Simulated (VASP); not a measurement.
# Ba4Sb5O14 (a cell with a defect) in VASP: electric field gradients with LDA

Aim: the electric field gradients of Ba4Sb5O14 (a cell with a defect) with LDA.

Everything below comes from runs of VASP 6.6.1. Logs are shortened: lines on timing, memory, paths and dates and some standing lists are left out, and cuts for length are marked.

**1. The cell of the first run**

The cell holds a defect, 23 atoms: a = 7.592 Å, b = 7.592 Å, c = 7.592 Å, α = 119.79°, β = 92.50°, γ = 117.36°.

**2. Electric field gradients, LDA, collinear spin**

INCAR reads:

```
SYSTEM = Ba4Sb5O14
PREC = Accurate
ENCUT = 520
EDIFF = 1E-8
ISMEAR = 0
SIGMA = 0.01
LREAL = Auto
LASPH = .TRUE.
NELM = 150
ALGO = Normal
ISIF = 2
LWAVE = .FALSE.
LCHARG = .FALSE.
ISPIN = 2
MAGMOM = 0 0 0 0.01 0.06 0 0.01 0 0.03 0.02 0.01 0.01 0 0.02 0.15 0.02 0.01 0.01 0.02 0 0.01 0.16 0.19
LORBIT = 11
NUPDOWN = 1.0
GGA = CA
LEFG = .TRUE.
NBANDS = 96
```

KPOINTS reads:

```
Automatic mesh
0
Gamma
  1 1 1
  0.25 0.25 0.25
```

POSCAR reads:

```
Ba4Sb5O14
1.0
   -3.8079969335      5.2501835264      3.9466149370
    3.8079969335     -5.2501835264      3.9466149370
    3.8079969335      5.2501835264     -3.9466149370
Ba Sb O
4 5 14
Direct
    0.0279683092      0.0179315964      0.0081856181
    0.4551583500     -0.0104501897      0.4570765441
    0.5549194892      0.0309286325     -0.0060774209
    0.5523700686      0.5534749347      0.5179913982
   -0.0315764801      0.4678047546     -0.0227552516
    0.5253602506      0.4965360821      0.0226562992
   -0.0400895700     -0.0146570542      0.4962790456
    0.0015412468      0.5221569003      0.4797599876
    0.2471123884      0.4844677238      0.7405585869
    0.9446886859      0.3791841230      0.1759902762
    0.0555746694      0.8088221906      0.2266240375
    0.3033249646      0.7543216921      0.5981777848
    0.4150992543      0.2897403919      0.1173006448
    0.6592938212      0.7632273078      0.3308146050
    0.3036193897      0.5790992821      0.0721072912
    0.9457573709      0.7739241339      0.5757930678
    0.0898152568      0.2913064654      0.4037068690
    0.3352549640      0.2504691375      0.7153255903
    0.6730167948      0.3408878503      0.8959363757
    0.7091839364      0.2963143372      0.4088613034
    0.6581233401      0.7262048856      0.9537023820
    0.8259492357      0.0798765125      0.7618129522
    0.0408362468      0.6271715091      0.7942207278
```

Potentials or basis: VASP PAW LDA potentials, release 64 (Ba_sv, Sb, O).

Started as:

```console
$ cat potpaw_LDA.64/Ba_sv/POTCAR potpaw_LDA.64/Sb/POTCAR potpaw_LDA.64/O/POTCAR > POTCAR
$ mpirun -np 1 vasp_std > vasp.out
```

OUTCAR:

```text
SYSTEM = Ba4Sb5O14
   PREC = Accurate
   ENCUT = 520
   EDIFF = 1E-8
   ISMEAR = 0
   LREAL = Auto
   LASPH = .TRUE.
   NELM = 150
   ISIF = 2
   ISPIN = 2
   LORBIT = 11
   NUPDOWN = 1.0
   GGA = CA

 ion  position               nearest neighbor table
   1  0.028  0.018  0.008-  13 2.47  21 2.50  17 2.52  23 2.63  16 2.70  22 2.71  10 2.78  11 2.86
                             3 3.64   4 3.66   5 3.76   7 3.77   6 3.80   8 3.81   8 3.83   5 3.87
   2  0.455  0.990  0.457-  12 2.40  20 2.46  18 2.56  15 2.63  14 2.69  11 2.73  19 2.75  22 3.14
                             5 3.69   8 3.73   3 3.76   4 3.77   7 3.77   7 3.85   6 3.86   6 3.88
   3  0.555  0.031  0.994-  13 2.46  10 2.55  20 2.56  12 2.57  19 2.60  21 2.65  22 2.78   9 3.02
                            23 3.29   5 3.43   6 3.54   8 3.55   4 3.62   1 3.64   2 3.76   2 3.94
   4  0.552  0.553  0.518-  13 2.47  14 2.52  16 2.54  20 2.56  21 2.79  12 2.85  22 2.90   9 2.93
                            17 2.94  18 3.23   7 3.41   8 3.54   6 3.55   3 3.62   1 3.66   2 3.77
   5  0.968  0.468  0.977-  19 1.91  10 1.92  11 2.04  22 2.16  23 2.20  15 2.23   9 2.83   3 3.43
                             6 3.49   8 3.61   7 3.64   2 3.69   1 3.76   1 3.87   2 3.92
   6  0.525  0.497  0.023-  13 1.91  21 1.92  19 1.94  14 1.95  18 1.98  15 2.04   9 2.88   7 3.47
                             5 3.49   3 3.54   4 3.55   1 3.80   2 3.86   2 3.88   4 4.07   3 4.08
   7  0.960  0.985  0.496-  14 1.93  16 1.94  11 2.19  22 2.24  18 2.43  17 2.54   9 2.76   4 3.41
                             6 3.47   8 3.62   5 3.64   1 3.77   2 3.77   2 3.85   1 3.88
   8  0.002  0.522  0.480-  20 1.91  10 1.92  12 1.92  16 1.94  17 1.99  23 2.06   9 2.87   4 3.54
                             3 3.55   5 3.61   7 3.62   2 3.73   1 3.81   1 3.83   3 4.06   4 4.07
   9  0.247  0.484  0.741-  18 2.10  17 2.12  15 2.20  23 2.23  12 2.64  21 2.66   7 2.76   5 2.83
                             8 2.87   6 2.88   4 2.93   3 3.02
  10  0.945  0.379  0.176-   8 1.92   5 1.92   3 2.55   1 2.78
  11  0.056  0.809  0.227-   5 2.04   7 2.19   2 2.73   1 2.86
  12  0.303  0.754  0.598-   8 1.92   2 2.40   3 2.57   9 2.64   4 2.85
  13  0.415  0.290  0.117-   6 1.91   3 2.46   1 2.47   4 2.47
  14  0.659  0.763  0.331-   7 1.93   6 1.95   4 2.52   2 2.69
  15  0.304  0.579  0.072-   6 2.04   9 2.20   5 2.23   2 2.63
  16  0.946  0.774  0.576-   8 1.94   7 1.94   4 2.54   1 2.70
  17  0.090  0.291  0.404-   8 1.99   9 2.12   1 2.52   7 2.54   4 2.94
  18  0.335  0.250  0.715-   6 1.98   9 2.10   7 2.43   2 2.56   4 3.23
  19  0.673  0.341  0.896-   5 1.91   6 1.94   3 2.60   2 2.75
  20  0.709  0.296  0.409-   8 1.91   2 2.46   4 2.56   3 2.56
  21  0.658  0.726  0.954-   6 1.92   1 2.50   3 2.65   9 2.66   4 2.79
  22  0.826  0.080  0.762-   5 2.16   7 2.24   1 2.71   3 2.78   4 2.90   2 3.14
  23  0.041  0.627  0.794-   8 2.06   5 2.20   9 2.23   1 2.63   3 3.29

  LATTYP: Found a body centered orthorhombic cell.
 ALAT       =     7.6159938670
 B/A-ratio  =     1.0364018159
 C/A-ratio  =     1.3787257758

  Lattice vectors:

 A1 = (  -3.8079969335,  -5.2501835264,   3.9466149370)
 A2 = (   3.8079969335,  -5.2501835264,  -3.9466149370)
 A3 = (   3.8079969335,   5.2501835264,   3.9466149370)

Analysis of symmetry for initial positions (statically):
=====================================================================
 Subroutine PRICEL returns:
 Original cell was already a primitive cell.

 Routine SETGRP: Setting up the symmetry group for a
 body centered orthorhombic supercell.

 Subroutine GETGRP returns: Found  1 space group operations
 (whereof  1 operations were pure point group operations)
 out of a pool of  8 trial point group operations.

The static configuration has the point symmetry C_1 .

Analysis of symmetry for dynamics (positions and initial velocities):
=====================================================================
 Subroutine PRICEL returns:
 Original cell was already a primitive cell.

 Routine SETGRP: Setting up the symmetry group for a
 body centered orthorhombic supercell.

 Subroutine GETGRP returns: Found  1 space group operations
 (whereof  1 operations were pure point group operations)
 out of a pool of  8 trial point group operations.

The dynamic configuration has the point symmetry C_1 .

Analysis of structural, dynamic, and magnetic symmetry:
=====================================================================
 Subroutine PRICEL returns:
 Original cell was already a primitive cell.

 Routine SETGRP: Setting up the symmetry group for a
 body centered orthorhombic supercell.

[... 180 lines left out ...]
 k-point     1 :       0.2500    0.2500    0.2500
  band No.  band energies     occupation
      1     -20.0451      1.00000
      2     -19.7269      1.00000
      3     -19.5419      1.00000
      4     -19.4690      1.00000
      5     -14.4551      1.00000
      6     -14.2592      1.00000
[... 78 lines left out ...]
     85      11.1789      0.00000
     86      11.4296      0.00000
 Fermi energy:         5.8803406505

 spin component 2

 k-point     1 :       0.2500    0.2500    0.2500
  band No.  band energies     occupation
      1     -20.0387      1.00000
      2     -19.7250      1.00000
      3     -19.5404      1.00000
      4     -19.4663      1.00000
      5     -14.4155      1.00000
      6     -14.2025      1.00000
[... 78 lines left out ...]
     85      11.2023      0.00000
     86      11.4593      0.00000
 [bands above 86 left out]

------------------------ aborting loop because EDIFF is reached ----------------------------------------

  FORCE on cell =-STRESS in cart. coord.  units (eV):
  Direction    XX          YY          ZZ          XY          YZ          ZX
  --------------------------------------------------------------------------------------
  -------------------------------------------------------------------------------------
  Total       30.5229810     47.7473283     44.8982742      0.9333694      0.7571579     -0.3493155
  in kB      154.9464775    242.3839375    227.9210352      4.7381449      3.8436266     -1.7732606
  external PRESSURE =     208.4171500 kB  Pullay stress =       0.0000000 kB

 VOLUME and BASIS-vectors are now :
 -----------------------------------------------------------------------------
  energy-cutoff  :      520.00
  volume of cell :      315.61
      direct lattice vectors                 reciprocal lattice vectors
    -3.807996934  5.250183526  3.946614937     0.000000000  0.095234766  0.126690850
     3.807996934 -5.250183526  3.946614937     0.131302627  0.000000000  0.126690850
     3.807996934  5.250183526 -3.946614937     0.131302627  0.095234766  0.000000000

 POSITION                                       TOTAL-FORCE (eV/Angst)
 -----------------------------------------------------------------------------------
     -0.00705      0.09567      0.14884        -0.047037     -0.044459      0.050423
      3.77551     -0.40592      3.89780        -0.059230     -0.106306      0.059982
      1.78950      7.96932     -1.61051        -0.078085      0.051563     -0.107492
      1.97672      2.71375      2.32003         0.143732      0.036184     -0.143248
      1.81499      7.75905      1.81143        -0.141347      0.000727      0.294493
     -0.02349      0.27028      3.94362         0.040609     -0.089098     -0.033079
[... 15 lines left out ...]
      0.05994      7.91668      0.56836        -0.038094     -0.050535      0.026136
      5.25715      1.09144     -0.49811        -0.006369      0.074284     -0.075970
 -----------------------------------------------------------------------------------
    total drift:                                0.014289     -0.008648      0.004472

  FREE ENERGIE OF THE ION-ELECTRON SYSTEM (eV)
  ---------------------------------------------------
  free  energy   TOTEN  =      -152.4778898716 eV

  energy  without entropy=     -152.4778898716  energy(sigma->0) =     -152.47788987

 Electric field gradients (V/A^2)
---------------------------------------------------------------------
 ion       V_xx      V_yy      V_zz      V_xy      V_xz      V_yz
---------------------------------------------------------------------
   1       1.939    57.218   -59.157   -32.060     1.638   -41.337
   2      -0.342   146.861  -146.518    13.513    17.573    16.460
   3     -95.840  -119.177   215.017    -7.831  -121.362    -5.858
   4     -50.097   -78.115   128.212   -16.363    86.921   -10.100
   5      27.113    57.579   -84.692    -4.709    82.395    -5.305
   6      10.432    45.078   -55.509   -20.937    -9.750   120.135
[... 15 lines left out ...]
  22      44.497   -60.493    15.996    -2.521    34.115    -8.812
  23       4.325     6.051   -10.376    18.732   -31.701   -40.132
---------------------------------------------------------------------

 Electric field gradients after diagonalization (V/A^2)
 (convention: |V_zz| > |V_xx| > |V_yy|)
----------------------------------------------------------------------
 ion       V_xx      V_yy      V_zz     asymmetry (V_yy - V_xx)/ V_zz
----------------------------------------------------------------------
   1     -73.322    -9.118    82.440       0.779
   2     149.191     0.149  -149.340       0.998
   3    -141.496  -115.313   256.810       0.102
   4     -94.048   -70.518   164.566       0.143
   5      73.550    54.842  -128.392       0.146
   6     129.405     6.133  -135.537       0.910
[... 15 lines left out ...]
  22     -61.515    -6.085    67.600       0.820
  23     -47.397   -13.221    60.618       0.564
----------------------------------------------------------------------

           NMR quadrupolar parameters

 Cq : quadrupolar parameter    Cq=e*Q*V_zz/h
 eta: asymmetry parameters     (V_yy - V_xx)/ V_zz
 Q  : nuclear electric quadrupole moment in mb (millibarn)
----------------------------------------------------------------------
 ion       Cq(MHz)       eta       Q (mb)
----------------------------------------------------------------------
   1       0.199       0.779       1.000
   2      -0.361       0.998       1.000
   3       0.621       0.102       1.000
   4       0.398       0.143       1.000
   5      -0.310       0.146       1.000
   6      -0.328       0.910       1.000
[... 15 lines left out ...]
  22       0.163       0.820       1.000
  23       0.147       0.564       1.000
----------------------------------------------------------------------

 total charge

# of ion       s       p       d       tot
------------------------------------------
    1        2.019   5.643   0.393   8.055
    2        2.021   5.638   0.411   8.071
    3        2.027   5.637   0.490   8.154
    4        2.026   5.630   0.478   8.134
    5        1.068   1.040   0.249   2.358
    6        0.946   1.144   0.358   2.447
[... 15 lines left out ...]
   22        1.566   3.398   0.000   4.964
   23        1.581   3.431   0.000   5.011
--------------------------------------------------
tot         35.597  76.647   3.081 115.325

 magnetization (x)

# of ion       s       p       d       tot
------------------------------------------
    1       -0.000   0.002   0.002   0.004
    2       -0.000   0.001   0.000   0.001
    3        0.001   0.001   0.000   0.002
    4        0.000   0.002   0.010   0.012
    5        0.107   0.034   0.002   0.143
    6        0.001   0.003   0.003   0.007
[... 15 lines left out ...]
   22        0.005   0.124   0.000   0.129
   23        0.012   0.152   0.000   0.163
--------------------------------------------------
tot          0.159   0.610   0.025   0.794
```

Run time: 1.8 min. Hardware: 1 thread of Intel Xeon 6975P-C (Granite Rapids), shared host; peak memory 0.39 GiB.

What came out:

- Free energy: -152.4779 eV
- Pressure: 20.8 GPa
- Largest force: 0.327 eV/Å
- Net moment: 1.00 μB per cell
- Site moments: Ba +0.00, +0.01 (each value once); Sb +0.14, +0.01, +0.02, +0.07 (each value once); O +0.01, +0.00, +0.02, +0.12, +0.13, +0.16 (each value once) μB
- Largest electric field gradient by atom: Ba +82.4, -149.3, +256.8, +164.6; Sb -128.4, -135.5, -293.3, -134.9, -240.0; O +96.6, +129.9, +92.4, +97.0, +73.4, +64.8, +93.0, -72.1, -57.5, +84.1, +91.1, +87.2, +67.6, +60.6 V/Å²
- Valence electrons inside the program's atomic spheres: Ba 8.05, 8.07, 8.15, 8.13; Sb 2.36, 2.45, 2.40, 2.51 (each value once); O 5.13, 4.96, 5.04, 5.08, 5.11, 5.02, 5.05, 5.12, 5.06, 5.03, 5.01 (each value once)

Forces on the atoms (eV/Å):
```
Ba  -0.047 -0.044  0.050
Ba  -0.059 -0.106  0.060
Ba  -0.078  0.052 -0.107
Ba   0.144  0.036 -0.143
Sb  -0.141  0.001  0.294
Sb   0.041 -0.089 -0.033
Sb   0.101 -0.007  0.302
Sb   0.032  0.127 -0.013
Sb   0.034 -0.032 -0.061
O   -0.063  0.014  0.046
O    0.055 -0.012 -0.022
O    0.002  0.123 -0.107
O    0.012  0.002 -0.021
O    0.047 -0.055  0.028
O   -0.010 -0.048 -0.084
O    0.030  0.013  0.070
O    0.017  0.101 -0.069
O   -0.011 -0.073 -0.101
O   -0.074 -0.058 -0.005
O    0.017  0.055 -0.011
O   -0.004 -0.020 -0.023
O   -0.038 -0.051  0.026
O   -0.006  0.074 -0.076
```

Stress tensor (GPa, compression positive):
```
15.49  0.47 -0.18
 0.47 24.24  0.38
-0.18  0.38 22.79
```

Electric field gradients, principal values (V/Å²):
```
atom     least    middle  greatest (by size)
1 Ba    -9.118   -73.322              82.440
2 Ba     0.149   149.191            -149.340
3 Ba  -115.313  -141.496             256.810
4 Ba   -70.518   -94.048             164.566
5 Sb    54.842    73.550            -128.392
6 Sb     6.133   129.405            -135.537
7 Sb   119.560   173.789            -293.349
8 Sb    38.230    96.703            -134.933
9 Sb    85.924   154.100            -240.024
10 O   -25.334   -71.286              96.620
11 O   -49.206   -80.661             129.867
12 O   -37.024   -55.423              92.447
13 O   -45.931   -51.096              97.027
14 O    -3.828   -69.610              73.437
15 O   -13.405   -51.408              64.813
16 O   -24.690   -68.279              92.969
17 O    14.084    58.034             -72.117
18 O    11.385    46.096             -57.482
19 O    -9.294   -74.853              84.147
20 O   -39.320   -51.734              91.053
21 O   -30.311   -56.850              87.161
22 O    -6.085   -61.515              67.600
23 O   -13.221   -47.397              60.618
```

Caveat: the k points lie up to 1.02 Å⁻¹ apart; without QUAD_EFG the Cq values of the log hold for a quadrupole moment of 1 mb, not for the nuclei; the total moment is fixed, so each spin has its own Fermi level.
